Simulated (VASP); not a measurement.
# HfO2: convergence with the plane-wave cutoff and k-mesh, part 2 of 4

Aim: find how far the plane-wave cutoff and k-mesh must be pushed for HfO2, and what that costs. The series runs use LDA. The start is a computed cell from the Materials Project.

VASP 6.6.1; LDA; plane waves and PAW (Hf_pv, O).

Still holding for the runs below: Spin-orbit coupling is off here; with elements this heavy it splits and shifts levels by tenths of an eV or more.

So far. Step 4 (Plane-wave cutoff: ENCUT = 360): Against the run before the energy moves by +48.99 meV an atom and the pressure by +31.79 GPa, after 14 cycles in 8.4 s.

**5. Plane-wave cutoff: ENCUT = 400**

The input, INCAR:

```
SYSTEM = HfO2
PREC = Accurate
ENCUT = 400
EDIFF = 1E-06
NELM = 100
ISMEAR = -1
SIGMA = 0.05
LREAL = .FALSE.
ALGO = Normal
GGA = CA
NBANDS = 56
LASPH = .TRUE.
LORBIT = 11
LWAVE = .FALSE.
LCHARG = .FALSE.
KPAR = 8
ISIF = 2
```

The input, POSCAR:

```
HfO2
1.0
    5.2194633600      0.0000000000      0.0000000000
    0.0000000000      5.0047636900      0.0000000000
    0.0000000000      0.0000000000      5.0326850500
Hf O
4 8
Direct
    0.0330060000      0.2674791800      0.2414403500
    0.4669940000      0.2674791800      0.7414403500
    0.5330060000      0.7325208200      0.2414403500
    0.9669940000      0.7325208200      0.7414403500
    0.3678725500      0.0713546000      0.3792672600
    0.1321274500      0.0713546000      0.8792672600
    0.7339485200      0.4601169500      0.4922923900
    0.7660514800      0.4601169500      0.9922923900
    0.2660514800      0.5398830500      0.9922923900
    0.2339485200      0.5398830500      0.4922923900
    0.8678725500      0.9286454000      0.3792672600
    0.6321274500      0.9286454000      0.8792672600
```

The input, KPOINTS:

```
Automatic mesh
0
Gamma
4 4 4
0 0 0
```

PAW data sets: Hf_pv and O (PBE family, release 64).

Launch:

```sh
> mpirun -np 8 vasp_std
```

The log of the run:

```text
[... set-up lines as in an earlier step ...]
 entering main loop
       N       E                     dE             d eps       ncg     rms          rms(c)
DAV:   1     0.481023503399E+03    0.48102E+03   -0.43526E+04  3024   0.130E+03
DAV:   2    -0.123156117396E+03   -0.60418E+03   -0.58444E+03  3768   0.365E+02
DAV:   3    -0.152577896478E+03   -0.29422E+02   -0.29305E+02  3592   0.758E+01
DAV:   4    -0.152927604768E+03   -0.34971E+00   -0.34914E+00  3760   0.901E+00
[...]
DAV:  12    -0.133067178287E+03    0.46378E-05   -0.16051E-04  3592   0.587E-02    0.645E-02
DAV:  13    -0.133067175961E+03    0.23262E-05   -0.29119E-05  3608   0.243E-02    0.280E-02
DAV:  14    -0.133067175544E+03    0.41705E-06   -0.27696E-06  2784   0.944E-03
   1 F= -.13306718E+03 E0= -.13306718E+03  d E =-.286771E-10
```

The job ended after 12 s (8 MPI ranks of AMD EPYC 9R45, shared host; peak memory 1.8 GiB; 82 s of CPU time).

From OUTCAR (step 5):

```text
  Total      -11.3776273    -11.2986710    -11.3512752      0.0000000      0.0000000      0.0000000
  in kB     -138.6606097   -137.6983587   -138.3394524      0.0000000      0.0000000      0.0000000
  external PRESSURE =    -138.2328069 kB  Pullay stress =       0.0000000 kB

 POSITION                                       TOTAL-FORCE (eV/Angst)
 -----------------------------------------------------------------------------------
      0.17227      1.33867      1.21509         0.063142      0.048395      0.033345
      2.43746      1.33867      3.73144        -0.063142      0.048395      0.033345
      2.78201      3.66609      1.21509         0.063142     -0.048395      0.033345
      5.04719      3.66609      3.73144        -0.063142     -0.048395      0.033345
      1.92010      0.35711      1.90873        -0.026651      0.006074      0.043663
      0.68963      0.35711      4.42508         0.026651      0.006074      0.043663
      3.83082      2.30278      2.47755        -0.022239      0.056581     -0.077007
      3.99838      2.30278      4.99390         0.022239      0.056581     -0.077007
      1.38865      2.70199      4.99390         0.022239     -0.056581     -0.077007
      1.22109      2.70199      2.47755        -0.022239     -0.056581     -0.077007
      4.52983      4.64765      1.90873        -0.026651     -0.006074      0.043663
      3.29937      4.64765      4.42508         0.026651     -0.006074      0.043663
 -----------------------------------------------------------------------------------
    total drift:                                0.000000      0.000000     -0.001469

  FREE ENERGIE OF THE ION-ELECTRON SYSTEM (eV)
  ---------------------------------------------------
  free  energy   TOTEN  =      -133.0671755440 eV

  energy  without entropy=     -133.0671755440  energy(sigma->0) =     -133.06717554

[... 1 part as in an earlier step ...]

[... 2 further parts left out ...]
[key lines of the parts left out:]
E-fermi :   4.3260
```

Against the run before the energy moves by +1.98 meV an atom and the pressure by +9.56 GPa, after 14 cycles in 12 s.

**6. Plane-wave cutoff: ENCUT = 460**

Changes to INCAR since step 5:

```diff
@@ -2,3 +2,3 @@
 PREC = Accurate
-ENCUT = 400
+ENCUT = 460
 EDIFF = 1E-06
```

POSCAR is that of step 5.

KPOINTS is that of step 5.

Launch:

```sh
> mpirun -np 8 vasp_std
```

The log of the run:

```text
[... set-up lines as in an earlier step ...]
 entering main loop
       N       E                     dE             d eps       ncg     rms          rms(c)
DAV:   1     0.511470370304E+03    0.51147E+03   -0.46786E+04  3024   0.144E+03
DAV:   2    -0.122273760550E+03   -0.63374E+03   -0.61420E+03  3848   0.386E+02
DAV:   3    -0.152805793395E+03   -0.30532E+02   -0.30417E+02  3536   0.786E+01
DAV:   4    -0.153182292281E+03   -0.37650E+00   -0.37589E+00  3776   0.948E+00
[...]
DAV:  12    -0.133022092075E+03    0.30666E-05   -0.15190E-04  3560   0.582E-02    0.678E-02
DAV:  13    -0.133022089698E+03    0.23761E-05   -0.29351E-05  3576   0.243E-02    0.266E-02
DAV:  14    -0.133022089287E+03    0.41130E-06   -0.27930E-06  2776   0.953E-03
   1 F= -.13302209E+03 E0= -.13302209E+03  d E =-.228340E-10
```

Wall time 14 s (8 MPI ranks); peak memory 2 GiB; 96 s of CPU time.

From OUTCAR (step 6):

```text
  Total       -6.7769414     -6.6691852     -6.6972972      0.0000000      0.0000000      0.0000000
  in kB      -82.5914578    -81.2782188    -81.6208228      0.0000000      0.0000000      0.0000000
  external PRESSURE =     -81.8301665 kB  Pullay stress =       0.0000000 kB

 POSITION                                       TOTAL-FORCE (eV/Angst)
 -----------------------------------------------------------------------------------
      0.17227      1.33867      1.21509         0.063227      0.051743      0.034176
      2.43746      1.33867      3.73144        -0.063227      0.051743      0.034176
      2.78201      3.66609      1.21509         0.063227     -0.051743      0.034176
      5.04719      3.66609      3.73144        -0.063227     -0.051743      0.034176
      1.92010      0.35711      1.90873        -0.029698      0.011747      0.045862
      0.68963      0.35711      4.42508         0.029698      0.011747      0.045862
      3.83082      2.30278      2.47755        -0.017464      0.063231     -0.080039
      3.99838      2.30278      4.99390         0.017464      0.063231     -0.080039
      1.38865      2.70199      4.99390         0.017464     -0.063231     -0.080039
      1.22109      2.70199      2.47755        -0.017464     -0.063231     -0.080039
      4.52983      4.64765      1.90873        -0.029698     -0.011747      0.045862
      3.29937      4.64765      4.42508         0.029698     -0.011747      0.045862
 -----------------------------------------------------------------------------------
    total drift:                                0.000000      0.000000     -0.001344

  FREE ENERGIE OF THE ION-ELECTRON SYSTEM (eV)
  ---------------------------------------------------
  free  energy   TOTEN  =      -133.0220892872 eV

  energy  without entropy=     -133.0220892872  energy(sigma->0) =     -133.02208929

[... 1 part as in an earlier step ...]

[... 2 further parts left out ...]
[key lines of the parts left out:]
E-fermi :   4.3467
```

Against the run before the energy moves by +3.76 meV an atom and the pressure by +5.64 GPa, after 14 cycles in 14 s.

**7. Plane-wave cutoff: ENCUT = 520**

Changes to INCAR since step 6:

```diff
@@ -2,3 +2,3 @@
 PREC = Accurate
-ENCUT = 460
+ENCUT = 520
 EDIFF = 1E-06
```

POSCAR is that of step 6.

KPOINTS is that of step 6.

Launch:

```sh
> mpirun -np 8 vasp_std
```

The log of the run:

```text
[... set-up lines as in an earlier step ...]
 entering main loop
       N       E                     dE             d eps       ncg     rms          rms(c)
DAV:   1     0.545175480912E+03    0.54518E+03   -0.50471E+04  3024   0.158E+03
DAV:   2    -0.119374392713E+03   -0.66455E+03   -0.64497E+03  3808   0.406E+02
DAV:   3    -0.152784315402E+03   -0.33410E+02   -0.33263E+02  3544   0.827E+01
DAV:   4    -0.153219473834E+03   -0.43516E+00   -0.43433E+00  3800   0.102E+01
[...]
DAV:  12    -0.133009257406E+03    0.35147E-05   -0.15576E-04  3608   0.593E-02    0.691E-02
DAV:  13    -0.133009255244E+03    0.21620E-05   -0.31223E-05  3616   0.252E-02    0.244E-02
DAV:  14    -0.133009254815E+03    0.42903E-06   -0.29778E-06  2744   0.975E-03
   1 F= -.13300925E+03 E0= -.13300925E+03  d E =-.263188E-10
```

It took 16 s on 8 MPI ranks; peak memory 2.3 GiB; 1.9 min of CPU time.

OUTCAR, selected parts (step 7):

```text
  Total       -5.8483388     -5.7279789     -5.7658873      0.0000000      0.0000000      0.0000000
  in kB      -71.2744577    -69.8076163    -70.2696114      0.0000000      0.0000000      0.0000000
  external PRESSURE =     -70.4505618 kB  Pullay stress =       0.0000000 kB

 POSITION                                       TOTAL-FORCE (eV/Angst)
 -----------------------------------------------------------------------------------
      0.17227      1.33867      1.21509         0.063203      0.052807      0.034583
      2.43746      1.33867      3.73144        -0.063203      0.052807      0.034583
      2.78201      3.66609      1.21509         0.063203     -0.052807      0.034583
      5.04719      3.66609      3.73144        -0.063203     -0.052807      0.034583
      1.92010      0.35711      1.90873        -0.029458      0.013789      0.045264
      0.68963      0.35711      4.42508         0.029458      0.013789      0.045264
      3.83082      2.30278      2.47755        -0.016022      0.065275     -0.079847
      3.99838      2.30278      4.99390         0.016022      0.065275     -0.079847
      1.38865      2.70199      4.99390         0.016022     -0.065275     -0.079847
      1.22109      2.70199      2.47755        -0.016022     -0.065275     -0.079847
      4.52983      4.64765      1.90873        -0.029458     -0.013789      0.045264
      3.29937      4.64765      4.42508         0.029458     -0.013789      0.045264
 -----------------------------------------------------------------------------------
    total drift:                                0.000000      0.000000     -0.001147

  FREE ENERGIE OF THE ION-ELECTRON SYSTEM (eV)
  ---------------------------------------------------
  free  energy   TOTEN  =      -133.0092548152 eV

  energy  without entropy=     -133.0092548152  energy(sigma->0) =     -133.00925482

[... 1 part as in an earlier step ...]

[... 2 further parts left out ...]
[key lines of the parts left out:]
E-fermi :   4.3415
```

Against the run before the energy moves by +1.07 meV an atom and the pressure by +1.14 GPa, after 14 cycles in 16 s.

**8. Plane-wave cutoff: ENCUT = 640**

Changes to INCAR since step 7:

```diff
@@ -2,3 +2,3 @@
 PREC = Accurate
-ENCUT = 520
+ENCUT = 640
 EDIFF = 1E-06
```

POSCAR is that of step 7.

KPOINTS is that of step 7.

Launch:

```sh
> mpirun -np 8 vasp_std
```

The log of the run:

```text
[... set-up lines as in an earlier step ...]
 entering main loop
       N       E                     dE             d eps       ncg     rms          rms(c)
DAV:   1     0.603620646589E+03    0.60362E+03   -0.56527E+04  3024   0.186E+03
DAV:   2    -0.114913524777E+03   -0.71853E+03   -0.69611E+03  3736   0.445E+02
DAV:   3    -0.152708205433E+03   -0.37795E+02   -0.37618E+02  3544   0.896E+01
DAV:   4    -0.153224126833E+03   -0.51592E+00   -0.51480E+00  3784   0.113E+01
[...]
DAV:  12    -0.133028134295E+03    0.34818E-05   -0.14807E-04  3568   0.583E-02    0.631E-02
DAV:  13    -0.133028132414E+03    0.18815E-05   -0.28706E-05  3632   0.244E-02    0.225E-02
DAV:  14    -0.133028132006E+03    0.40792E-06   -0.28015E-06  2728   0.961E-03
   1 F= -.13302813E+03 E0= -.13302813E+03  d E =-.365298E-10
```

Wall time 23 s (8 MPI ranks); peak memory 3 GiB.

Parts of OUTCAR (step 8):

```text
  Total       -6.0419106     -5.9292883     -5.9615318      0.0000000      0.0000000      0.0000000
  in kB      -73.6335424    -72.2609999    -72.6539552      0.0000000      0.0000000      0.0000000
  external PRESSURE =     -72.8494991 kB  Pullay stress =       0.0000000 kB

 POSITION                                       TOTAL-FORCE (eV/Angst)
 -----------------------------------------------------------------------------------
      0.17227      1.33867      1.21509         0.062797      0.050822      0.034506
      2.43746      1.33867      3.73144        -0.062797      0.050822      0.034506
      2.78201      3.66609      1.21509         0.062797     -0.050822      0.034506
      5.04719      3.66609      3.73144        -0.062797     -0.050822      0.034506
      1.92010      0.35711      1.90873        -0.029178      0.013045      0.044931
      0.68963      0.35711      4.42508         0.029178      0.013045      0.044931
      3.83082      2.30278      2.47755        -0.016963      0.066508     -0.079437
      3.99838      2.30278      4.99390         0.016963      0.066508     -0.079437
      1.38865      2.70199      4.99390         0.016963     -0.066508     -0.079437
      1.22109      2.70199      2.47755        -0.016963     -0.066508     -0.079437
      4.52983      4.64765      1.90873        -0.029178     -0.013045      0.044931
      3.29937      4.64765      4.42508         0.029178     -0.013045      0.044931
 -----------------------------------------------------------------------------------
    total drift:                                0.000000      0.000000     -0.000118

  FREE ENERGIE OF THE ION-ELECTRON SYSTEM (eV)
  ---------------------------------------------------
  free  energy   TOTEN  =      -133.0281320059 eV

  energy  without entropy=     -133.0281320059  energy(sigma->0) =     -133.02813201

[... 1 part as in an earlier step ...]

[... 2 further parts left out ...]
[key lines of the parts left out:]
E-fermi :   4.3219
```

Against the run before the energy moves by -1.57 meV an atom and the pressure by -0.24 GPa, after 14 cycles in 23 s.

**9. Plane-wave cutoff: ENCUT = 800**

Changes to INCAR since step 8:

```diff
@@ -2,3 +2,3 @@
 PREC = Accurate
-ENCUT = 640
+ENCUT = 800
 EDIFF = 1E-06
```

POSCAR is that of step 8.

KPOINTS is that of step 8.

Launch:

```sh
> mpirun -np 8 vasp_std
```

The log of the run:

```text
[... set-up lines as in an earlier step ...]
 entering main loop
       N       E                     dE             d eps       ncg     rms          rms(c)
DAV:   1     0.672251943205E+03    0.67225E+03   -0.64262E+04  3024   0.221E+03
DAV:   2    -0.110668733528E+03   -0.78292E+03   -0.75965E+03  3760   0.487E+02
DAV:   3    -0.152673381100E+03   -0.42005E+02   -0.41807E+02  3536   0.959E+01
DAV:   4    -0.153238916594E+03   -0.56554E+00   -0.56439E+00  3792   0.120E+01
[...]
DAV:  12    -0.133040592862E+03    0.31177E-05   -0.14843E-04  3592   0.584E-02    0.649E-02
DAV:  13    -0.133040590683E+03    0.21791E-05   -0.28717E-05  3600   0.244E-02    0.233E-02
DAV:  14    -0.133040590273E+03    0.41008E-06   -0.27093E-06  2744   0.953E-03
   1 F= -.13304059E+03 E0= -.13304059E+03  d E =-.284490E-10
```

The job ended after 31 s (8 MPI ranks; peak memory 3.5 GiB; 3.6 min of CPU time).

OUTCAR, selected parts (step 9):

```text
  Total       -5.8363322     -5.7173367     -5.7563677      0.0000000      0.0000000      0.0000000
  in kB      -71.1281327    -69.6779187    -70.1535944      0.0000000      0.0000000      0.0000000
  external PRESSURE =     -70.3198819 kB  Pullay stress =       0.0000000 kB

 POSITION                                       TOTAL-FORCE (eV/Angst)
 -----------------------------------------------------------------------------------
      0.17227      1.33867      1.21509         0.062280      0.050014      0.034478
      2.43746      1.33867      3.73144        -0.062280      0.050014      0.034478
      2.78201      3.66609      1.21509         0.062280     -0.050014      0.034478
      5.04719      3.66609      3.73144        -0.062280     -0.050014      0.034478
      1.92010      0.35711      1.90873        -0.028982      0.012129      0.044741
      0.68963      0.35711      4.42508         0.028982      0.012129      0.044741
      3.83082      2.30278      2.47755        -0.016753      0.066822     -0.079219
      3.99838      2.30278      4.99390         0.016753      0.066822     -0.079219
      1.38865      2.70199      4.99390         0.016753     -0.066822     -0.079219
      1.22109      2.70199      2.47755        -0.016753     -0.066822     -0.079219
      4.52983      4.64765      1.90873        -0.028982     -0.012129      0.044741
      3.29937      4.64765      4.42508         0.028982     -0.012129      0.044741
 -----------------------------------------------------------------------------------
    total drift:                                0.000000      0.000000      0.000596

  FREE ENERGIE OF THE ION-ELECTRON SYSTEM (eV)
  ---------------------------------------------------
  free  energy   TOTEN  =      -133.0405902726 eV

  energy  without entropy=     -133.0405902725  energy(sigma->0) =     -133.04059027

[... 1 part as in an earlier step ...]

[... 2 further parts left out ...]
[key lines of the parts left out:]
E-fermi :   4.3330
```

Against the run before the energy moves by -1.04 meV an atom and the pressure by +0.25 GPa, after 14 cycles in 31 s.

**10. The plane-wave cutoff series as a table**

This step: convergence of LDA results with the cutoff; plane waves and PAW (VASP 6.6.1).

No new run; the numbers come from the runs before.

Differences are taken from the run with ENCUT = 800. Results of the series, by row:

```
    setting     status  energy less the reference (meV/atom)  pressure (GPa)  largest force difference (meV/Å)  gap (eV)  SCF cycles  wall time (s)
ENCUT = 240  converged                                -181.8          -123.1                             198.9      4.35          15            6.2
ENCUT = 300  converged                                -53.18          -55.17                             52.68     4.314          14            6.4
ENCUT = 360  converged                                -4.197          -23.38                             41.55       4.3          14            8.4
ENCUT = 400  converged                                -2.215          -13.82                             10.24      4.29          14             12
ENCUT = 460  converged                                 1.542          -8.183                             3.591     4.284          14             14
ENCUT = 520  converged                                 2.611          -7.045                             2.793     4.281          14           15.8
ENCUT = 640  converged                                 1.038          -7.285                             0.916     4.283          14             23
ENCUT = 800  converged                                     0          -7.032                                 0     4.284          14             31
```

(Part 2 of 4 ends here.)

[Lines on the potential files, build, host, timing and source positions are cut from VASP's logs without a mark.]

[Logs are printed without paths, hosts, clocks, repeated set-up lines and the standing remarks that a program may print on its own settings, such as how far it seeks lower states.]

[Hosts, paths, dates, database ids (printed as entryN), source tags and the programs' standing remarks are cut or masked in the printed files.]

[A measured line is paired with the nearest computed mode of its activity, which favours agreement.]

[In band tables of VASP the shares of atoms and orbitals are scaled to a sum of 1 inside the atoms' spheres.]
